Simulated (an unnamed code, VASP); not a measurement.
# Pd (fcc): VASP beside the unnamed code

One calculation is typed for both programs; each brings its own data sets. How far apart do they land? The cell is taken from a series of runs on this material, whose earlier steps may have relaxed, scaled, displaced or heated it; both programs get it as it stands.

Main program and level: unnamed code; plane waves, with VASP 6.6.1 beside it; B3LYP.

**1. Set-up**

The structure is cubic, space group Fm-3m (No. 225). The conventional cell has a = 3.875 Å, b = 3.875 Å, c = 3.875 Å, α = 90.00°, β = 90.00°, γ = 90.00°. Nearest to Pd lie 12 Pd at 2.74 Å.

Structure file:

```cif
data_structure
_symmetry_space_group_name_H-M 'Fm-3m'
_symmetry_Int_Tables_number 225
_cell_length_a 3.8755
_cell_length_b 3.8755
_cell_length_c 3.8755
_cell_angle_alpha 90.000
_cell_angle_beta 90.000
_cell_angle_gamma 90.000
_cell_volume 58.21
loop_
_atom_site_label
_atom_site_type_symbol
_atom_site_symmetry_multiplicity
_atom_site_Wyckoff_symbol
_atom_site_fract_x
_atom_site_fract_y
_atom_site_fract_z
_atom_site_occupancy
Pd1 Pd 4 a 0.00000 0.00000 0.00000 1
```

**2. VASP: single point, B3LYP**

With cell and atoms fixed, the geometry can't cause a difference; cores, projectors, grids and the points listed under the comparison can.

Lines of VASP's logs that name or quote its potential files are left out.

The run reads the wave functions of an earlier VASP run, which isn't shown here.

File INCAR:

```
SYSTEM = Pd
PREC = Accurate
ENCUT = 400
EDIFF = 1E-06
NELM = 100
ISMEAR = -1
SIGMA = 0.05
LREAL = .FALSE.
ALGO = Normal
LHFCALC = .TRUE.
AEXX = 0.2
GGA = B3
AGGAX = 0.72
AGGAC = 0.81
ALDAC = 0.19
LASPH = .TRUE.
NBANDS = 11
PRECFOCK = Fast
LORBIT = 11
LWAVE = .FALSE.
LCHARG = .FALSE.
KPAR = 8
ISIF = 2
```

File POSCAR:

```
Pd
1.0
    0.0000000000      1.9377462987      1.9377462987
    1.9377462987      0.0000000000      1.9377462987
    1.9377462987      1.9377462987      0.0000000000
Pd
1
Direct
    0.0000000000      0.0000000000      0.0000000000
```

File KPOINTS:

```
Automatic mesh
0
Gamma
10 10 10
0 0 0
```

Potentials, in the order of the species: Pd (PBE family, release 64).

Launch:

```sh
$ mpirun -np 8 vasp_std
```

Numbers of over 12 decimals in the logs are rounded to 6 here.

What it wrote:

```text
[banner, memory and clock lines left out]
running    8 mpi-ranks, on    1 nodes
 distrk:  each k-point on    1 cores,    8 groups
 distr:  one band on    1 cores,    1 groups

 POSCAR found type information on POSCAR Pd
 POSCAR found :  1 types and       1 ions
|                                                                             |
|           W    W    AA    RRRRR   N    N  II  N    N   GGGG   !!!           |
|           W    W   A  A   R    R  NN   N  II  NN   N  G    G  !!!           |
|           W    W  A    A  R    R  N N  N  II  N N  N  G       !!!           |
|           W WW W  AAAAAA  RRRRR   N  N N  II  N  N N  G  GGG   !            |
|           WW  WW  A    A  R   R   N   NN  II  N   NN  G    G                |
|           W    W  A    A  R    R  N    N  II  N    N   GGGG   !!!           |
|                                                                             |
|     For optimal performance we recommend to set                             |
|       NCORE = 2 up to number-of-cores-per-socket                            |
|     NCORE specifies how many cores store one orbital (NPAR=cpu/NCORE).      |
|     This setting can greatly improve the performance of VASP for DFT.       |
|     The default, NCORE=1 might be grossly inefficient on modern             |
|     multi-core architectures or massively parallel machines. Do your        |
|     Unfortunately you need to use the default for GW and RPA                |
|     calculations (for HF NCORE is supported but not extensively tested      |
|     yet).                                                                   |
|                                                                             |

|                                                                             |
|               ----> ADVICE to this user running VASP <----                  |
|                                                                             |
|     You enforced a specific xc type in the INCAR file but a different       |
|     [... a line on the potential file left out ...]
|     I HOPE YOU KNOW WHAT YOU ARE DOING!                                     |
|                                                                             |

 LDA part: xc-table for (Slater(with rela. corr.)+VWN3), standard interpolation
 found WAVECAR, reading the header
 POSCAR, INCAR and KPOINTS ok, starting setup
 FFT: planning ... GRIDC
 FFT: planning ... GRID_SOFT
 FFT: planning ... GRID
 reading WAVECAR
 the WAVECAR file was read successfully
 initial charge from wavefunction
 entering main loop
       N       E                     dE             d eps       ncg     rms          rms(c)
DAV:   1    -0.550020797611E+01   -0.55002E+01   -0.71821E-01  1327   0.502E+00    0.113E+00
DAV:   2    -0.550403737041E+01   -0.38294E-02   -0.33510E-02  1350   0.184E+00    0.736E-01
DAV:   3    -0.550157018858E+01    0.24672E-02   -0.15238E-02  1310   0.109E+00    0.460E-01
DAV:   4    -0.550192536631E+01   -0.35518E-03   -0.14569E-03  1332   0.254E-01    0.289E-01
DAV:   5    -0.550189744097E+01    0.27925E-04   -0.58641E-05  1231   0.771E-02    0.167E-01
DAV:   6    -0.550188907022E+01    0.83708E-05   -0.26330E-05  1278   0.523E-02    0.960E-02
DAV:   7    -0.550189445994E+01   -0.53897E-05   -0.27965E-06  1238   0.169E-02    0.567E-02
DAV:   8    -0.550190118999E+01   -0.67300E-05   -0.77543E-07   811   0.753E-03    0.342E-02
DAV:   9    -0.550190832698E+01   -0.71370E-05   -0.61349E-07   736   0.601E-03    0.207E-02
DAV:  10    -0.550191530741E+01   -0.69804E-05   -0.35797E-07   697   0.416E-03    0.126E-02
DAV:  11    -0.550192194039E+01   -0.66330E-05   -0.25486E-07   688   0.315E-03    0.785E-03
DAV:  12    -0.550192814774E+01   -0.62073E-05   -0.21808E-07   670   0.268E-03    0.524E-03
DAV:  13    -0.550193385645E+01   -0.57087E-05   -0.19577E-07   661   0.242E-03    0.388E-03
DAV:  14    -0.550193898016E+01   -0.51237E-05   -0.17673E-07   658   0.223E-03    0.318E-03
DAV:  15    -0.550194343726E+01   -0.44571E-05   -0.15686E-07   652   0.207E-03    0.279E-03
DAV:  16    -0.550194717649E+01   -0.37392E-05   -0.13522E-07   637   0.190E-03    0.251E-03
DAV:  17    -0.550195018780E+01   -0.30113E-05   -0.11252E-07   622   0.171E-03    0.227E-03
DAV:  18    -0.550195251905E+01   -0.23313E-05   -0.90005E-08   616   0.151E-03    0.203E-03
DAV:  19    -0.550195425538E+01   -0.17363E-05   -0.69212E-08   613   0.131E-03    0.178E-03
DAV:  20    -0.550195550710E+01   -0.12517E-05   -0.51252E-08   607   0.111E-03    0.154E-03
DAV:  21    -0.550195638457E+01   -0.87746E-06   -0.36743E-08   598   0.931E-04
   1 F= -.55019564E+01 E0= -.54997679E+01  d E =-.437700E-02
```

Hardware: 8 MPI ranks of Intel Xeon 6975P-C (Granite Rapids), shared host.

OUTCAR, selected parts (step 2):

```text
ion  position               nearest neighbor table
   1  0.000  0.000  0.000-

  LATTYP: Found a face centered cubic cell.
 ALAT       =     3.8754925974

 Subroutine GETGRP returns: Found 48 space group operations
 (whereof 48 operations were pure point group operations)

The static configuration has the point symmetry O_h .

 Found     47 irreducible k-points:

   k-points           NKPTS =     47   k-points in BZ     NKDIM =   1000   number of bands    NBANDS=     11

   dimension x,y,z NGX =    18 NGY =   18 NGZ =   18
   dimension x,y,z NGXF=    36 NGYF=   36 NGZF=   36

   ENCUT  =  400.0 eV  29.40 Ry    5.42 a.u.   4.47  4.47  4.47*2*pi/ulx,y,z

   NELECT =      10.0000    total number of electrons

 k-points in reciprocal lattice and weights: Automatic mesh
   0.00000000  0.00000000  0.00000000       0.001
   0.10000000  0.00000000  0.00000000       0.008
   0.20000000  0.00000000  0.00000000       0.008
   0.30000000  0.00000000  0.00000000       0.008
   0.40000000  0.00000000  0.00000000       0.008
   0.50000000  0.00000000  0.00000000       0.004
   0.10000000  0.10000000  0.00000000       0.006
   0.20000000  0.10000000  0.00000000       0.024
   0.30000000  0.10000000  0.00000000       0.024
[...]
-0.30000000  0.40000000  0.20000000       0.024
  -0.30000000  0.50000000  0.20000000       0.012

  exchange ACFDT corr.  =         0.00000000  see jH, gK, PRB 81, 115126

 average (electrostatic) potential at core
       1 -64.8863

 E-fermi :   9.5790

 k-point     1 :       0.0000    0.0000    0.0000
  band No.  band energies     occupation
    ...
      2       6.1345      2.00000
      3       6.1345      2.00000
      4       6.1345      2.00000
      5       7.7428      2.00000
      6       7.7428      2.00000
      7      28.8042      0.00000
      8      33.6739      0.00000
      9      33.6739      0.00000
     10      33.6739      0.00000
     11      39.2140      0.00000

 k-point     2 :       0.1000    0.0000    0.0000
  band No.  band energies     occupation
    ...
      2       6.0219      2.00000
      3       6.2689      2.00000
      4       6.2689      2.00000
      5       7.6956      2.00000
      6       7.6956      2.00000
      7      29.1845      0.00000
      8      31.7072      0.00000
      9      34.1182      0.00000
     10      34.1182      0.00000
     11      39.8546      0.00000

 k-point     3 :       0.2000    0.0000    0.0000
  band No.  band energies     occupation
    ...
      2       6.0303      2.00000
      3       6.4463      2.00000
      4       6.4463      2.00000
      5       7.7990      2.00000
      6       7.7990      2.00000
      7      28.0133      0.00000
      8      30.1004      0.00000
      9      35.1884      0.00000
     10      35.1884      0.00000
     11      37.8742      0.00000

  Total        1.4378788      1.4378788      1.4378788      0.0000000      0.0000000      0.0000000
  in kB      158.3113751    158.3113751    158.3113751      0.0000000      0.0000000      0.0000000
  external PRESSURE =     158.3113751 kB  Pullay stress =       0.0000000 kB

  energy-cutoff  :      400.00
  volume of cell :       14.55
      direct lattice vectors                 reciprocal lattice vectors
     0.000000000  1.937746299  1.937746299    -0.258031715  0.258031715  0.258031715
     1.937746299  0.000000000  1.937746299     0.258031715 -0.258031715  0.258031715
     1.937746299  1.937746299  0.000000000     0.258031715  0.258031715 -0.258031715

 POSITION                                       TOTAL-FORCE (eV/Angst)
 -----------------------------------------------------------------------------------
      0.00000      0.00000      0.00000         0.000000      0.000000      0.000000
 -----------------------------------------------------------------------------------
    total drift:                                0.000000      0.000000      0.000000

  FREE ENERGIE OF THE ION-ELECTRON SYSTEM (eV)
  ---------------------------------------------------
  free  energy   TOTEN  =        -5.5019563846 eV

  energy  without entropy=       -5.4975793890  energy(sigma->0) =       -5.49976789

 total charge
# of ion       s       p       d       tot
------------------------------------------
    1        0.518   0.435   8.656   9.609

[... 3 further parts left out ...]
```

The run ends at a pressure of 15.83 GPa.

[end of part 1 of 2]

[Lines on the potential files, build, host, timing and source positions are cut from VASP's logs without a mark.]

[Logs are printed without paths, hosts, clocks, repeated set-up lines and the standing remarks that a program may print on its own settings, such as how far it seeks lower states.]

[Hosts, paths, dates, database ids (printed as entryN), source tags and the programs' standing remarks are cut or masked in the printed files.]

[VASP runs that did not converge can be left out without a line of their own.]
